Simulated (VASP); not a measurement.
Wanted: the native input for a VASP 6.6.1 run.

- Task: single point
- Functional: LDA
- Potentials or basis: VASP PAW LDA potentials, release 64 (Rb_sv, Ga_d, H)
- Cutoff: 520 eV
- k mesh: 1 × 1 × 1
- Occupations: fermi-dirac, width 0.05 eV
- Spin: no spin polarisation
- Dipole correction: no
- Further INCAR settings: LREAL = Auto; ALGO = Normal; EDIFF = 1e-06; NBANDS = 118

The structure of RbGaH2 lies in POSCAR:

```
RbGaH2
1.0
   -7.5281360000     -4.5286380000      0.0000000000
    7.5281360000     -4.5286380000      0.0000000000
    0.0000000000      0.0000000000      9.6420660000
Rb Ga H
8 8 16
Direct
    0.1882768052      0.5578636458      0.1485677447
    0.0613565011      0.2023210108      0.6582406717
    0.9058106008      0.7904168300      0.3362557361
    0.8148152942      0.4399549038      0.8380154212
    0.6815563203      0.0551994107      0.1852818680
    0.5292347292      0.6546973935      0.6827063826
    0.4100511242      0.3040487884      0.3177327349
    0.3260793529      0.9563150447      0.8100442374
    0.1914732588      0.6213539092      0.5150867044
    0.1026215272      0.1662893462      0.0365585550
    0.9255018249      0.8757019807      0.9712752433
    0.8202571870      0.3919174227      0.4991772510
    0.6522139328      0.0889802187      0.5303531422
    0.6303903801      0.6508336877      0.0197779190
    0.4230378507      0.3404808937      0.9781409918
    0.3567998539      0.9118376481      0.4778955050
    0.2341935330      0.4812533630      0.4234154796
    0.9649745561      0.2640042229      0.9936044827
    0.0377434785      0.7766514897      0.0086703410
    0.7861240205      0.5443643073      0.5555655811
    0.0235821587      0.1911402368      0.1976339925
    0.1876442045      0.5648557745      0.6716610320
    0.7791773587      0.4351612570      0.3511176961
    0.9679752482      0.8813004060      0.8073580911
    0.7619453340      1.0044356397      0.4745352293
    0.5036414328      0.7401541632      0.9787114089
    0.4930973257      0.2176240877      0.0268614631
    0.2210727941     -0.0066595423      0.5373537165
    0.5768879537      0.6727151279      0.1709592114
    0.6843290326      0.0483415850      0.6975268578
    0.3242083538      0.9447603736      0.3076311654
    0.4006004117      0.2858973830      0.8067150754
```

The input as run:

INCAR

```
PREC = Accurate
ENCUT = 520
EDIFF = 1E-6
ISMEAR = -1
SIGMA = 0.05
LREAL = Auto
LASPH = True
NELM = 60
ALGO = Normal
ISIF = 2
LWAVE = False
LCHARG = False
NBANDS = 118
```

KPOINTS

```
regular mesh
0
Gamma
  1 1 1
```

Potentials or basis: VASP PAW LDA potentials, release 64 (Rb_sv, Ga_d, H).

Run with:

```sh
$ cat potpaw_LDA.64/Rb_sv/POTCAR potpaw_LDA.64/Ga_d/POTCAR potpaw_LDA.64/H/POTCAR > POTCAR
$ mpirun -np 1 vasp_gam > vasp.out
```

Results of the run:

| Property | Result |
| --- | --- |
| Pressure | -0.8 GPa |
| Largest force | 2.546 eV/Å |
| Band gap on the k mesh | 1.22 eV, direct |

Caveat: the k mesh is coarse (spacing up to 0.81 Å⁻¹), so the values aren't converged; an odd mesh through Γ misses points on the zone boundary, where band edges often lie; forces of over 1 eV/Å show positions far from the minimum, so gaps and moduli don't describe the material at rest.

Wall time 6.6 min on 1 thread of AMD EPYC 7571, on a shared host, peak memory 0.45 GiB.
